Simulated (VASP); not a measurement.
# Mn3ZnN (Pm-3m) in VASP: single point with r2SCAN

Aim: the single point of Mn3ZnN with r2SCAN.

All numbers are computed with VASP 6.6.1; they aren't measurements. Logs are shortened: lines on timing, memory, paths and dates and some standing lists are left out, and cuts for length are marked.

## (1) The cell of the first run

Symmetry: Pm-3m, No. 221, cubic system. Conventional cell: a = 3.936 Å, b = 3.936 Å, c = 3.936 Å, α = 90.00°, β = 90.00°, γ = 90.00°. Mn (site symmetry 4/mmm) has 2 N at 1.97 Å within 2.6 Å. Within 3.7 Å of Zn (site symmetry m-3m) lie 12 Mn at 2.78 Å and 8 N at 3.41 Å. N (site symmetry m-3m) has 6 Mn at 1.97 Å within 2.6 Å.

## (2) Single point, r2SCAN

Contents of POSCAR:

```
Mn3ZnN
1.0
    3.9356010000      0.0000000000      0.0000000000
    0.0000000000      3.9356010000      0.0000000000
    0.0000000000      0.0000000000      3.9356010000
Mn Zn N
3 1 1
Direct
    0.0000000000      0.5000000000      0.5000000000
    0.5000000000      0.0000000000      0.5000000000
    0.5000000000      0.5000000000      0.0000000000
    0.0000000000      0.0000000000      0.0000000000
    0.5000000000      0.5000000000      0.5000000000
```

Contents of INCAR.step1:

```
  PREC = Accurate
  ENCUT = 660
  ISMEAR = -1
  SIGMA = 0.1
  LREAL = F
  LASPH = T
  NELM = 120
  NBANDS = 36
  GGA = PE
  ALGO = Normal
  EDIFF = 1E-5
  LWAVE = T
  LCHARG = F
  GGA_COMPAT = F
```

Contents of INCAR.step2:

```
  PREC = Accurate
  ENCUT = 660
  EDIFF = 1E-6
  ISMEAR = -1
  SIGMA = 0.1
  LREAL = F
  LASPH = T
  NELM = 120
  ALGO = Normal
  ISIF = 2
  LWAVE = F
  LCHARG = F
  METAGGA = R2SCAN
  LMIXTAU = T
  NBANDS = 36
  ISTART = 1
  GGA_COMPAT = F
```

Contents of KPOINTS:

```
Automatic mesh
0
Gamma
  9 9 9
```

Potentials or basis: VASP PAW PBE potentials, release 64 (Mn_pv, Zn, N).

Started as:

```console
$ cat potpaw_PBE.64/Mn_pv/POTCAR potpaw_PBE.64/Zn/POTCAR potpaw_PBE.64/N/POTCAR > POTCAR
$ cp INCAR.step1 INCAR
$ mpirun -np 1 vasp_std > vasp.out
$ cp INCAR.step2 INCAR
$ mpirun -np 1 vasp_std > vasp.out
```

OUTCAR:

```text
PREC = Accurate
   ENCUT = 660
   EDIFF = 1E-6
   ISMEAR = -1
   LREAL = F
   LASPH = T
   NELM = 120
   ISIF = 2
   METAGGA = R2SCAN
   ISTART = 1

 ion  position               nearest neighbor table
   1  0.000  0.500  0.500-   5 1.97   5 1.97   4 2.78   2 2.78   3 2.78   4 2.78   2 2.78   4 2.78
                             4 2.78   2 2.78   3 2.78   3 2.78   3 2.78   2 2.78
   2  0.500  0.000  0.500-   5 1.97   5 1.97   4 2.78   1 2.78   3 2.78   4 2.78   1 2.78   3 2.78
                             3 2.78   3 2.78   1 2.78   4 2.78   4 2.78   1 2.78
   3  0.500  0.500  0.000-   5 1.97   5 1.97   4 2.78   1 2.78   1 2.78   2 2.78   2 2.78   2 2.78
                             4 2.78   2 2.78   1 2.78   4 2.78   1 2.78   4 2.78
   4  0.000  0.000  0.000-   1 2.78   2 2.78   3 2.78   1 2.78   2 2.78   1 2.78   3 2.78   1 2.78
                             2 2.78   3 2.78   2 2.78   3 2.78
   5  0.500  0.500  0.500-   1 1.97   2 1.97   3 1.97   3 1.97   2 1.97   1 1.97

  LATTYP: Found a simple cubic cell.
 ALAT       =     3.9356010000

  Lattice vectors:

 A1 = (   3.9356010000,   0.0000000000,   0.0000000000)
 A2 = (   0.0000000000,   3.9356010000,   0.0000000000)
 A3 = (   0.0000000000,   0.0000000000,   3.9356010000)

Analysis of symmetry for initial positions (statically):
=====================================================================
 Subroutine PRICEL returns:
 Original cell was already a primitive cell.

 Routine SETGRP: Setting up the symmetry group for a
 simple cubic supercell.

 Subroutine GETGRP returns: Found 48 space group operations
 (whereof 48 operations were pure point group operations)
 out of a pool of 48 trial point group operations.

The static configuration has the point symmetry O_h .

Analysis of symmetry for dynamics (positions and initial velocities):
=====================================================================
 Subroutine PRICEL returns:
 Original cell was already a primitive cell.

 Routine SETGRP: Setting up the symmetry group for a
 simple cubic supercell.

 Subroutine GETGRP returns: Found 48 space group operations
 (whereof 48 operations were pure point group operations)
 out of a pool of 48 trial point group operations.

The dynamic configuration has the point symmetry O_h .

 Subroutine INISYM returns: Found 48 space group operations
 (whereof 48 operations are pure point group operations),
 and found     1 'primitive' translations

----------------------------------------------------------------------------------------

                                     Primitive cell

  volume of cell :      60.9583

  direct lattice vectors                    reciprocal lattice vectors
     3.935601000  0.000000000  0.000000000     0.254090798  0.000000000  0.000000000
     0.000000000  3.935601000  0.000000000     0.000000000  0.254090798  0.000000000
     0.000000000  0.000000000  3.935601000     0.000000000  0.000000000  0.254090798

  length of vectors
     3.935601000  3.935601000  3.935601000     0.254090798  0.254090798  0.254090798

  position of ions in fractional coordinates (direct lattice)
     0.000000000  0.500000000  0.500000000
     0.500000000  0.000000000  0.500000000
     0.500000000  0.500000000  0.000000000
     0.000000000  0.000000000  0.000000000
     0.500000000  0.500000000  0.500000000

  ion indices of the primitive-cell ions
   primitive index   ion index
                 1           1
                 2           2
                 3           3
                 4           4
                 5           5

----------------------------------------------------------------------------------------

 KPOINTS: Automatic mesh

Automatic generation of k-mesh.
 Grid dimensions read from file:
 generate k-points for:    9    9    9

 Generating k-lattice:

  Cartesian coordinates                     Fractional coordinates (reciprocal lattice)
     0.028232311  0.000000000  0.000000000     0.111111111  0.000000000  0.000000000
     0.000000000  0.028232311  0.000000000     0.000000000  0.111111111  0.000000000
     0.000000000  0.000000000  0.028232311     0.000000000  0.000000000  0.111111111

  Length of vectors
     0.028232311  0.028232311  0.028232311

  Shift w.r.t. Gamma in fractional coordinates (k-lattice)
     0.000000000  0.000000000  0.000000000

 Subroutine IBZKPT returns following result:
 ===========================================

 Found     35 irreducible k-points:

 Following reciprocal coordinates:
            Coordinates               Weight
  0.000000  0.000000  0.000000      1.000000
  0.111111  0.000000  0.000000      6.000000
  0.222222  0.000000  0.000000      6.000000
  0.333333  0.000000  0.000000      6.000000
  0.444444  0.000000  0.000000      6.000000
  0.111111  0.111111  0.000000     12.000000
[... 16 lines left out ...]
  0.333333  0.333333  0.111111     24.000000
  0.444444  0.333333  0.111111     48.000000
 [... further k-points ...]
   k-points           NKPTS =     35   k-points in BZ     NKDIM =     35   number of bands    NBANDS=     36
   number of dos      NEDOS =    301   number of ions     NIONS =      5
   total plane-waves  NPLWV =  46656
   dimension x,y,z NGX =    36 NGY =   36 NGZ =   36
   dimension x,y,z NGXF=    72 NGYF=   72 NGZF=   72
   ions per type =               3   1   1
   NGX,Y,Z   is equivalent  to a cutoff of  15.21, 15.21, 15.21 a.u.
   NGXF,Y,Z  is equivalent  to a cutoff of  30.41, 30.41, 30.41 a.u.
 SYSTEM =  unknown system
   PREC   = accura    normal or accurate (medium, high low for compatibility)
   ISTART =      1    job   : 0-new  1-cont  2-samecut
   ICHARG =      0    charge: 1-file 2-atom 10-const
   ISPIN  =      1    spin polarized calculation?
   LNONCOLLINEAR =      F non collinear calculations
   LSORBIT =      F    spin-orbit coupling
   LASPH  =      T    aspherical Exc in radial PAW
   ENCUT  =  660.0 eV  48.51 Ry    6.96 a.u.   8.24  8.24  8.24*2*pi/ulx,y,z
   NELM   =    120;   NELMIN=  2; NELMDL=  0     # of ELM steps
   EDIFF  = 0.1E-05   stopping-criterion for ELM
   LREAL  =      F    real-space projection
   EDIFFG = 0.1E-04   stopping-criterion for IOM
   NSW    =      0    number of steps for IOM
   IBRION =     -1    ionic relax: 0-MD 1-quasi-New 2-CG
   NFREE  =      0    steps in history (QN), initial steepest desc. (CG)
   ISIF   =      2    stress and relaxation
   ISYM   =      2    0-nonsym 1-usesym 2-fastsym
   POTIM  = 0.5000    time-step for ionic-motion
   TEBEG  =    0.0;   TEEND  =   0.0 temperature during run
   PSTRESS=    0.0 pullay stress
   NELECT =      56.0000    total number of electrons
   NUPDOWN=      -1.0000    fix difference up-down
   EMIN   =  10.00;   EMAX   =-10.00  energy-range for DOS
   EFERMI =   0.00;   METHOD = LEGACY
   ISMEAR =    -1;   SIGMA  =   0.10  broadening in eV -4-tet -1-fermi 0-gaus
   EFERMI_NEDOS =   21; number of points for ismear=-14 and -15
   IALGO  =     38    algorithm
   IMIX   =      4    mixing-type and parameters
     AMIX     =   0.40;   BMIX     =  1.00
     AMIX_MAG =   1.60;   BMIX_MAG =  1.00
  volume/ion in A,a.u.               =      12.19        82.27
  Fermi-wavevector in a.u.,A,eV,Ry     =   1.591450  3.007405 34.459672  2.532714
  Thomas-Fermi vector in A             =   2.689989
   LORBIT       =      0    0 simple, 1 ext, 2 COOP (PROOUT), +10 PAW based schemes
   METAGGA = R2SCAN    functional components
   LHFCALC =     F    Hartree Fock is set to
   AEXX    =    0.0000 exact exchange contribution
   IVDW    =     0    specifies the selected vdW correction
   LEPSILON=     F    determine dielectric tensor
   LRPA    =     F    only Hartree local field effects (RPA)
 non-spin polarized calculation
  energy-cutoff  :      660.00
  volume of cell :       60.96
 maximum number of plane-waves:      2370
 NGX is ok and might be reduce to    36
   NGX = 17   NGY = 17   NGZ = 17

 number of electron      55.9999993 magnetization

 Free energy of the ion-electron system (eV)
  ---------------------------------------------------
  ext. energy  EPLUGINS =         0.00000000
  ---------------------------------------------------
  free energy    TOTEN  =       -60.87886215 eV

  energy without entropy =      -60.59406224  energy(sigma->0) =      -60.73646220

 E-fermi :   6.6477     XC(G=0): -13.5840

 val. band max:        6.6477180530   @ k =   0.1111   0.1111   0.0000
 cond. band min:       6.6511555556   @ k =   0.2222   0.1111   0.0000
 fundamental gap:      0.0034375026
 Fermi energy:         6.6477195549

 k-point     1 :       0.0000    0.0000    0.0000
  band No.  band energies     occupation
      1     -43.3806      2.00000
      2     -43.3806      2.00000
      3     -43.3806      2.00000
      4     -43.0910      2.00000
      5     -43.0910      2.00000
      6     -43.0910      2.00000
[... 28 lines left out ...]
     35      10.1863      0.00000
     36      10.1863      0.00000

 k-point     2 :       0.1111    0.0000    0.0000
  band No.  band energies     occupation
      1     -43.3791      2.00000
      2     -43.3791      2.00000
      3     -43.3782      2.00000
      4     -43.0920      2.00000
      5     -43.0920      2.00000
      6     -43.0919      2.00000
[... 28 lines left out ...]
     35       9.9324      0.00000
     36      10.4167      0.00000

 k-point     3 :       0.2222    0.0000    0.0000
  band No.  band energies     occupation
      1     -43.3749      2.00000
      2     -43.3749      2.00000
      3     -43.3715      2.00000
      4     -43.1008      2.00000
      5     -43.0957      2.00000
      6     -43.0957      2.00000
[... 28 lines left out ...]
     35       9.7552      0.00000
     36      11.0089      0.00000
[... 742 lines left out ...]
 k-point    23 :       0.3333    0.3333    0.1111
  band No.  band energies     occupation
      1     -43.4424      2.00000
      2     -43.3427      2.00000
      3     -43.2937      2.00000
      4     -43.1587      2.00000
      5     -43.1229      2.00000
      6     -43.1220      2.00000
[... 28 lines left out ...]
     35      10.5838      0.00000
     36      10.9493      0.00000

 k-point    24 :       0.4444    0.3333    0.1111
  band No.  band energies     occupation
      1     -43.4503      2.00000
      2     -43.3395      2.00000
      3     -43.2820      2.00000
      4     -43.1669      2.00000
      5     -43.1286      2.00000
      6     -43.1224      2.00000
[... 28 lines left out ...]
     35      10.8007      0.00000
     36      10.9906      0.00000

 [... further k-points ...]

------------------------ aborting loop because EDIFF is reached ----------------------------------------

  FORCE on cell =-STRESS in cart. coord.  units (eV):
  Direction    XX          YY          ZZ          XY          YZ          ZX
  --------------------------------------------------------------------------------------
  -------------------------------------------------------------------------------------
  Total      -11.4521941    -11.4521941    -11.4521941     -0.0000000      0.0000000      0.0000000
  in kB     -300.9997233   -300.9997233   -300.9997233     -0.0000000      0.0000000      0.0000000
  external PRESSURE =    -300.9997233 kB  Pullay stress =       0.0000000 kB

 VOLUME and BASIS-vectors are now :
 -----------------------------------------------------------------------------
  energy-cutoff  :      660.00
  volume of cell :       60.96
      direct lattice vectors                 reciprocal lattice vectors
     3.935601000  0.000000000  0.000000000     0.254090798  0.000000000  0.000000000
     0.000000000  3.935601000  0.000000000     0.000000000  0.254090798  0.000000000
     0.000000000  0.000000000  3.935601000     0.000000000  0.000000000  0.254090798

 POSITION                                       TOTAL-FORCE (eV/Angst)
 -----------------------------------------------------------------------------------
      0.00000      1.96780      1.96780         0.000000      0.000000      0.000000
      1.96780      0.00000      1.96780         0.000000      0.000000      0.000000
      1.96780      1.96780      0.00000         0.000000      0.000000      0.000000
      0.00000      0.00000      0.00000         0.000000      0.000000      0.000000
      1.96780      1.96780      1.96780         0.000000      0.000000      0.000000
 -----------------------------------------------------------------------------------
    total drift:                                0.000000      0.000000      0.000000

  FREE ENERGIE OF THE ION-ELECTRON SYSTEM (eV)
  ---------------------------------------------------
  free  energy   TOTEN  =       -60.8788621502 eV

  energy  without entropy=      -60.5940622409  energy(sigma->0) =      -60.73646220
```

Run time: 6.9 min. Hardware: 1 thread of Intel Xeon (Emerald Rapids), shared host; peak memory 0.28 GiB.

Results:

- Free energy: -60.8789 eV
- Pressure: -30.1 GPa
- Band gap on the k mesh: zero (bands 28 and 29 overlap by 0.24 eV)

Caveat: the cell stands under tension; the PAW data sets were made with another functional, which shifts forces and pressure a little; the run has no spin polarisation. Spin polarisation is off, so any magnetic state and its effect on volume and gap are missing.
